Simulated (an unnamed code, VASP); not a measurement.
## NiPS3 in two plane-wave programs

Wanted: the spread between two codes on one cell, functional and k mesh.

Method: plane waves, with VASP 6.6.1 beside it; single point at PBE, DFT+U, in the unnamed code.

## 1. The starting structure

It takes space group C2/m (No. 12, monoclinic). Conventional cell: a = 5.820 Å, b = 10.084 Å, c = 6.896 Å, α = 90.00°, β = 106.22°, γ = 90.00°. Nearest to Ni lie 6 S at 2.43 to 2.44 Å. P has 3 S at 2.06 Å and 1 P at 2.18 Å nearest. S has 1 P at 2.06 Å and 2 Ni at 2.43 to 2.44 Å nearest. Nearest to S lie 1 P at 2.06 Å and 2 Ni at 2.43 to 2.44 Å. S has 1 P at 2.06 Å and 2 Ni at 2.44 Å nearest. Farther neighbours and most contacts between anions are not listed.

## 2. VASP: single point, PBE, DFT+U

With cell and atoms fixed, the geometry can't cause a difference; cores, projectors, grids and the points listed under the comparison can.

Lines of VASP's logs that name or quote its potential files are left out.

INCAR

```
SYSTEM = NiPS3
PREC = Normal
ENCUT = 350
EDIFF = 1E-06
NELM = 150
ISMEAR = -1
SIGMA = 0.02
LREAL = Auto
ALGO = Normal
GGA = PE
NBANDS = 86
ISPIN = 2
MAGMOM = 2 -2 2 -2 0 0 0 0 0 0 0 0 0 0 0 0 0 0 0 0
LDAU = .TRUE.
LDAUTYPE = 2
LDAUL = 2 -1 -1
LDAUU = 6 0 0
LDAUJ = 0 0 0
LDAUPRINT = 1
LASPH = .TRUE.
LMAXMIX = 4
LORBIT = 11
LWAVE = .FALSE.
LCHARG = .FALSE.
KPAR = 4
AMIX = 0.2
BMIX = 1E-04
AMIX_MAG = 0.8
BMIX_MAG = 1E-04
```

POSCAR

```
NiPS3
1.0
    2.9097750000     -5.0420210000      0.0000000000
    5.8195500000     10.0840420000      0.0000000000
   -1.9263320000      0.0000000000      6.6214300000
Ni P S
4 4 12
Direct
    0.3331320000      0.3334340000      0.0000000000
    0.3331320000      0.8334340000      0.0000000000
    0.6668680000      0.1665660000      0.0000000000
    0.6668680000      0.6665660000      0.0000000000
    0.0552140000      0.0276070000      0.1648810000
    0.0552140000      0.5276070000      0.1648810000
    0.9447860000      0.4723930000      0.8351190000
    0.9447860000      0.9723930000      0.8351190000
    0.0762910000      0.2110240000      0.2292310000
    0.0762910000      0.7110240000      0.2292310000
    0.5779520000      0.4618545000      0.7707690000
    0.5779520000      0.9618545000      0.7707690000
    0.2695210000      0.1347605000      0.7706540000
    0.2695210000      0.6347605000      0.7706540000
    0.7304790000      0.3652395000      0.2293460000
    0.7304790000      0.8652395000      0.2293460000
    0.4220480000      0.0381455000      0.2292310000
    0.4220480000      0.5381455000      0.2292310000
    0.9237090000      0.2889760000      0.7707690000
    0.9237090000      0.7889760000      0.7707690000
```

KPOINTS

```
Automatic mesh
0
Gamma
6 3 4
0 0 0
```

PAW data sets: Ni, P and S (PBE family, release 64).

Launch:

```bash
$ mpirun -np 4 vasp_std
```

Numbers of over 12 decimals in the logs are rounded to 6 here.

The log of the run:

```text
[banner, memory and clock lines left out]
running    4 mpi-ranks, on    1 nodes
 distrk:  each k-point on    1 cores,    4 groups
 distr:  one band on    1 cores,    1 groups

 POSCAR found type information on POSCAR NiP S
 POSCAR found :  3 types and      20 ions
 LDA part: xc-table for (Slater+PW92), standard interpolation
|                                                                             |
|           W    W    AA    RRRRR   N    N  II  N    N   GGGG   !!!           |
|           W    W   A  A   R    R  NN   N  II  NN   N  G    G  !!!           |
|           W    W  A    A  R    R  N N  N  II  N N  N  G       !!!           |
|           W WW W  AAAAAA  RRRRR   N  N N  II  N  N N  G  GGG   !            |
|           WW  WW  A    A  R   R   N   NN  II  N   NN  G    G                |
|           W    W  A    A  R    R  N    N  II  N    N   GGGG   !!!           |
|                                                                             |
|     Your reciprocal lattice and k-lattice belong to different lattice       |
|     classes:                                                                |
|                                                                             |
|        The reciprocal lattice is triclinic,                                 |
|        whereas your k-lattice is base-centered monoclinic.                  |
|                                                                             |
|     Results are often still useful ...                                      |
|                                                                             |

 POSCAR, INCAR and KPOINTS ok, starting setup
 FFT: planning ... GRIDC
 FFT: planning ... GRID_SOFT
 FFT: planning ... GRID
 WAVECAR not read
 entering main loop
       N       E                     dE             d eps       ncg     rms          rms(c)
DAV:   1     0.892707120354E+03    0.89271E+03   -0.43996E+04 13072   0.108E+03
DAV:   2     0.407775570376E+02   -0.85193E+03   -0.80360E+03 14082   0.283E+02
DAV:   3    -0.798235952145E+02   -0.12060E+03   -0.11703E+03 15580   0.122E+02
DAV:   4    -0.856607471292E+02   -0.58372E+01   -0.57430E+01 15976   0.293E+01
DAV:   5    -0.859196904624E+02   -0.25894E+00   -0.25821E+00 18212   0.595E+00    0.397E+01
DAV:   6    -0.864450045265E+02   -0.52531E+00   -0.19448E+01 16370   0.594E+01    0.335E+01
DAV:   7    -0.872638614445E+02   -0.81886E+00   -0.58185E+00 18368   0.158E+01    0.241E+01
DAV:   8    -0.881397104148E+02   -0.87585E+00   -0.17874E+00 18768   0.875E+00    0.127E+01
DAV:   9    -0.884975000407E+02   -0.35779E+00   -0.16872E+00 18724   0.208E+01    0.362E+00
DAV:  10    -0.886309915855E+02   -0.13349E+00   -0.79944E-01 19240   0.654E+00    0.219E+00
DAV:  11    -0.886041785294E+02    0.26813E-01   -0.23591E-01 17870   0.573E+00    0.128E+00
DAV:  12    -0.886137609478E+02   -0.95824E-02   -0.79463E-02 16876   0.266E+00    0.814E-01
DAV:  13    -0.886195655671E+02   -0.58046E-02   -0.11327E-02 18944   0.712E-01    0.528E-01
DAV:  14    -0.886201424275E+02   -0.57686E-03   -0.45988E-03 20386   0.703E-01    0.299E-01
DAV:  15    -0.886217655157E+02   -0.16231E-02   -0.51176E-03 21152   0.555E-01    0.133E-01
DAV:  16    -0.886224544930E+02   -0.68898E-03   -0.14641E-03 18904   0.273E-01    0.810E-02
DAV:  17    -0.886225776790E+02   -0.12319E-03   -0.41758E-04 18082   0.135E-01    0.734E-02
DAV:  18    -0.886225953920E+02   -0.17713E-04   -0.14590E-04 16858   0.817E-02    0.448E-02
DAV:  19    -0.886226054634E+02   -0.10071E-04   -0.42811E-05 19106   0.465E-02    0.212E-02
DAV:  20    -0.886226176139E+02   -0.12151E-04   -0.13706E-05 19392   0.358E-02    0.150E-02
DAV:  21    -0.886226204822E+02   -0.28683E-05   -0.94673E-06 14346   0.315E-02    0.104E-02
DAV:  22    -0.886226232902E+02   -0.28080E-05   -0.28562E-06 10924   0.164E-02    0.677E-03
DAV:  23    -0.886226248841E+02   -0.15939E-05   -0.40996E-06 13184   0.233E-02    0.548E-03
DAV:  24    -0.886226254344E+02   -0.55029E-06   -0.18109E-06 10090   0.880E-03
   1 F= -.88622625E+02 E0= -.88622625E+02  d E =-.136511E-10  mag=    -0.0000
```

From OUTCAR (step 2):

```text
ion  position               nearest neighbor table
   1  0.333  0.333  0.000-   9 2.43  11 2.43  19 2.44  18 2.44  13 2.44  15 2.44
   2  0.333  0.833  0.000-  10 2.43  12 2.43  20 2.44  17 2.44  14 2.44  16 2.44
   3  0.667  0.167  0.000-  19 2.43  17 2.43   9 2.44  12 2.44  15 2.44  13 2.44
   4  0.667  0.667  0.000-  20 2.43  18 2.43  10 2.44  11 2.44  16 2.44  14 2.44
   5  0.055  0.028  0.165-   9 2.06  17 2.06  16 2.06   8 2.18
   6  0.055  0.528  0.165-  10 2.06  18 2.06  15 2.06   7 2.18
   7  0.945  0.472  0.835-  19 2.06  11 2.06  14 2.06   6 2.18
   8  0.945  0.972  0.835-  20 2.06  12 2.06  13 2.06   5 2.18
   9  0.076  0.211  0.229-   5 2.06   1 2.43   3 2.44
  10  0.076  0.711  0.229-   6 2.06   2 2.43   4 2.44
  11  0.578  0.462  0.771-   7 2.06   1 2.43   4 2.44
  12  0.578  0.962  0.771-   8 2.06   2 2.43   3 2.44
  13  0.270  0.135  0.771-   8 2.06   1 2.44   3 2.44
  14  0.270  0.635  0.771-   7 2.06   2 2.44   4 2.44
  15  0.730  0.365  0.229-   6 2.06   3 2.44   1 2.44
  16  0.730  0.865  0.229-   5 2.06   4 2.44   2 2.44
  17  0.422  0.038  0.229-   5 2.06   3 2.43   2 2.44
  18  0.422  0.538  0.229-   6 2.06   4 2.43   1 2.44
  19  0.924  0.289  0.771-   7 2.06   3 2.43   1 2.44
  20  0.924  0.789  0.771-   8 2.06   4 2.43   2 2.44

  LATTYP: Found a triclinic cell.
 ALAT       =     8.3804815580
 B/A-ratio  =     0.6946385874
 C/A-ratio  =     1.2028936296
 COS(alpha) =     0.0003681394
 COS(beta)  =     0.1992985951
 COS(gamma) =     0.5797455547

 Subroutine GETGRP returns: Found  2 space group operations
 (whereof  2 operations were pure point group operations)

The static configuration has the point symmetry S_2 .

 Found     38 irreducible k-points:

   k-points           NKPTS =     38   k-points in BZ     NKDIM =     38   number of bands    NBANDS=     86

   dimension x,y,z NGX =    28 NGY =   54 NGZ =   32
   dimension x,y,z NGXF=    56 NGYF=  108 NGZF=   64

   ENCUT  =  350.0 eV  25.72 Ry    5.07 a.u.   8.88 17.76 10.52*2*pi/ulx,y,z

   NELECT =     132.0000    total number of electrons

 k-points in reciprocal lattice and weights: Automatic mesh
   0.00000000  0.00000000  0.00000000       0.014
   0.16666667  0.00000000 -0.00000000       0.028
   0.33333333  0.00000000 -0.00000000       0.028
   0.50000000  0.00000000 -0.00000000       0.014
   0.00000000  0.33333333 -0.00000000       0.028
   0.16666667  0.33333333  0.00000000       0.028
   0.33333333  0.33333333  0.00000000       0.028
   0.50000000  0.33333333  0.00000000       0.028
  -0.33333333  0.33333333  0.00000000       0.028
[...]
-0.33333333  0.33333333  0.50000000       0.028
  -0.16666667  0.33333333  0.50000000       0.028

atom =   1  type =  1  l = 2

 onsite density matrix

spin component  1

  0.9747  0.0195 -0.0001  0.0000  0.0001
  0.0195  0.9932 -0.0000  0.0001 -0.0000
 -0.0001 -0.0000  0.9680  0.0000 -0.0001
  0.0000  0.0001  0.0000  0.9935 -0.0196
  0.0001 -0.0000 -0.0001 -0.0196  0.9746

spin component  2

  0.7357 -0.3315  0.0001 -0.0009  0.0006
 -0.3315  0.4601  0.0001 -0.0007  0.0007
  0.0001  0.0001  0.9639 -0.0002  0.0002
 -0.0009 -0.0007 -0.0002  0.4615  0.3312
  0.0006  0.0007  0.0002  0.3312  0.7356

 occupancies and eigenvectors

  o =  0.2379  v =  0.0000  0.0000  0.0000  0.0000  0.0000  0.4657  0.6975  0.0000  0.4526 -0.3028      0.0000  0.0000  0.0000  0.0000  0.0000  0.0000  0.0000  0.0000  0.0000  0.0000
  o =  0.2411  v =  0.0000  0.0000  0.0000  0.0000  0.0000 -0.3019 -0.4532  0.0005  0.6973 -0.4660      0.0000  0.0000  0.0000  0.0000  0.0000  0.0000  0.0000  0.0000  0.0000  0.0000
[...]
k-point     2 :       0.1667    0.0000   -0.0000
  band No.  band energies     occupation
    ...
     62       3.3567      1.00000
     63       3.6250      1.00000
     64       3.7241      1.00000
     65       3.7968      1.00000
     66       3.9285      1.00000
     67       6.2738      0.00000
     68       6.2905      0.00000
     69       6.4697      0.00000
     70       6.5917      0.00000
     71       7.0459      0.00000
    ...

 k-point     3 :       0.3333    0.0000   -0.0000
  band No.  band energies     occupation
    ...
     62       3.2595      1.00000
     63       3.6880      1.00000
     64       3.7371      1.00000
     65       3.8475      1.00000
     66       3.9354      1.00000
     67       6.2599      0.00000
     68       6.3083      0.00000
     69       6.4398      0.00000
     70       6.5341      0.00000
     71       7.0350      0.00000
    ...

 k-point     4 :       0.5000    0.0000   -0.0000
  band No.  band energies     occupation
    ...
     62       3.3456      1.00000
     63       3.7669      1.00000
     64       3.8343      1.00000
     65       3.8424      1.00000
     66       3.8687      1.00000
     67       6.2915      0.00000
     68       6.3788      0.00000
     69       6.3843      0.00000
     70       6.4486      0.00000
     71       7.0984      0.00000
    ...

 k-point     5 :       0.0000    0.3333   -0.0000
  band No.  band energies     occupation
    ...
     62       3.3191      1.00000
     63       3.6614      1.00000
     64       3.6937      1.00000
     65       3.7628      1.00000
     66       3.7954      1.00000
     67       6.2283      0.00000
     68       6.3369      0.00000
     69       6.4786      0.00000
     70       6.5706      0.00000
     71       7.2744      0.00000
    ...

 k-point     6 :       0.1667    0.3333    0.0000
  band No.  band energies     occupation
    ...
     62       3.3341      1.00000
     63       3.4465      1.00000
     64       3.6062      1.00000
     65       3.8082      1.00000
     66       3.8935      1.00000
     67       6.2515      0.00000
     68       6.3422      0.00000
     69       6.4998      0.00000
     70       6.5396      0.00000
     71       7.2016      0.00000
    ...

 spin component 2
 k-point     1 :       0.0000    0.0000    0.0000
  band No.  band energies     occupation
    ...
     62       3.5950      1.00000
     63       3.7395      1.00000
     64       3.7700      1.00000
     65       3.7883      1.00000
     66       3.8464      1.00000
     67       6.3070      0.00000
     68       6.3485      0.00000
     69       6.5268      0.00000
     70       6.5801      0.00000
     71       6.9580      0.00000
    ...

  Total        2.7229860      2.5975502      6.1852352      0.0093834      0.0218306     -0.0980699
  in kB       11.2274245     10.7102271     25.5029819      0.0386897      0.0900122     -0.4043620
  external PRESSURE =      15.8135445 kB  Pullay stress =       0.0000000 kB

  energy-cutoff  :      350.00
  volume of cell :      388.58
      direct lattice vectors                 reciprocal lattice vectors
     2.909775000 -5.042021000  0.000000000     0.171834592 -0.099166584  0.049990783
     5.819550000 10.084042000  0.000000000     0.085917296  0.049583292  0.024995392
    -1.926332000  0.000000000  6.621430000     0.000000000  0.000000000  0.151024779

 POSITION                                       TOTAL-FORCE (eV/Angst)
 -----------------------------------------------------------------------------------
      2.90977      1.68270      0.00000         0.003370      0.002720      0.001798
      5.81955      6.72472      0.00000         0.003370      0.002720      0.001798
      2.90978     -1.68270      0.00000        -0.003370     -0.002720     -0.001798
      5.81955      3.35932      0.00000        -0.003370     -0.002720     -0.001798
      0.00371      0.00000      1.09175         0.009777      0.000346     -0.222843
      2.91348      5.04202      1.09175         0.009777      0.000346     -0.222843
      3.88951     -0.00000      5.52968        -0.009777     -0.000346      0.222843
      6.79929      5.04202      5.52968        -0.009777     -0.000346      0.222843
      1.00848      1.74331      1.51784        -0.192328     -0.325494      0.316861
      3.91825      6.78534      1.51784        -0.192328     -0.325494      0.316861
      2.88474      1.74331      5.10359         0.191627     -0.332091     -0.324392
      5.79451      6.78534      5.10359         0.191627     -0.332091     -0.324392
      0.08396      0.00000      5.10283        -0.379912     -0.003881     -0.319370
      2.99373      5.04202      5.10283        -0.379912     -0.003881     -0.319370
      3.80926      0.00000      1.51860         0.379912      0.003881      0.319370
      6.71904      5.04202      1.51860         0.379912      0.003881      0.319370
      1.00848     -1.74331      1.51784        -0.191627      0.332091      0.324392
      3.91825      3.29871      1.51784        -0.191627      0.332091      0.324392
      2.88474     -1.74331      5.10359         0.192328      0.325494     -0.316861
      5.79451      3.29871      5.10359         0.192328      0.325494     -0.316861
 -----------------------------------------------------------------------------------
    total drift:                                0.000000      0.000000     -0.000000

  FREE ENERGIE OF THE ION-ELECTRON SYSTEM (eV)
  ---------------------------------------------------
  free  energy   TOTEN  =       -88.6226254344 eV

  energy  without entropy=      -88.6226254344  energy(sigma->0) =      -88.62262543

 total charge
# of ion       s       p       d       tot
------------------------------------------
    1        0.372   0.418   8.237   9.027
    2        0.372   0.418   8.237   9.027
    3        0.372   0.418   8.237   9.027
    4        0.372   0.418   8.237   9.027
    5        0.995   1.423   0.000   2.418
    6        0.995   1.423   0.000   2.418
    7        0.995   1.423   0.000   2.418
    8        0.995   1.423   0.000   2.418
    9        1.359   2.359   0.000   3.718
   10        1.359   2.359   0.000   3.718
   11        1.359   2.359   0.000   3.718
   12        1.359   2.359   0.000   3.718
   13        1.359   2.360   0.000   3.719
   14        1.359   2.360   0.000   3.719
   15        1.359   2.360   0.000   3.719
   16        1.359   2.360   0.000   3.719
   17        1.359   2.359   0.000   3.718
   18        1.359   2.359   0.000   3.718
   19        1.359   2.359   0.000   3.718
   20        1.359   2.359   0.000   3.718
--------------------------------------------------
tot         21.778  35.675  32.946  90.399

 magnetization (x)
# of ion       s       p       d       tot
------------------------------------------
    1        0.005   0.001   1.546   1.552
    2       -0.005  -0.001  -1.546  -1.552
    3        0.005   0.001   1.546   1.552
    4       -0.005  -0.001  -1.546  -1.552
    5        0.000  -0.000   0.000   0.000
    6       -0.000   0.000   0.000  -0.000
    7        0.000  -0.000   0.000   0.000
    8       -0.000   0.000   0.000  -0.000
    9        0.007   0.054   0.000   0.061
   10       -0.007  -0.054   0.000  -0.061
   11        0.000   0.000   0.000   0.000
   12       -0.000  -0.000   0.000  -0.000
   13        0.007   0.053   0.000   0.060
   14       -0.007  -0.053   0.000  -0.060
   15        0.007   0.053   0.000   0.060
   16       -0.007  -0.053   0.000  -0.060
   17        0.000   0.000   0.000   0.000
   18       -0.000  -0.000   0.000  -0.000
   19        0.007   0.054   0.000   0.061
   20       -0.007  -0.054   0.000  -0.061
--------------------------------------------------
tot          0.000   0.000  -0.000  -0.000
```

The run ends at a pressure of 1.58 GPa, with forces up to 0.50 eV/Å.

(Part 1 of 2 ends here.)

[Lines on the potential files, build, host, timing and source positions are cut from VASP's logs without a mark.]

[Logs are printed without paths, hosts, clocks, repeated set-up lines and the standing remarks that a program may print on its own settings, such as how far it seeks lower states.]

[Hosts, paths, dates, database ids (printed as entryN), source tags and the programs' standing remarks are cut or masked in the printed files.]
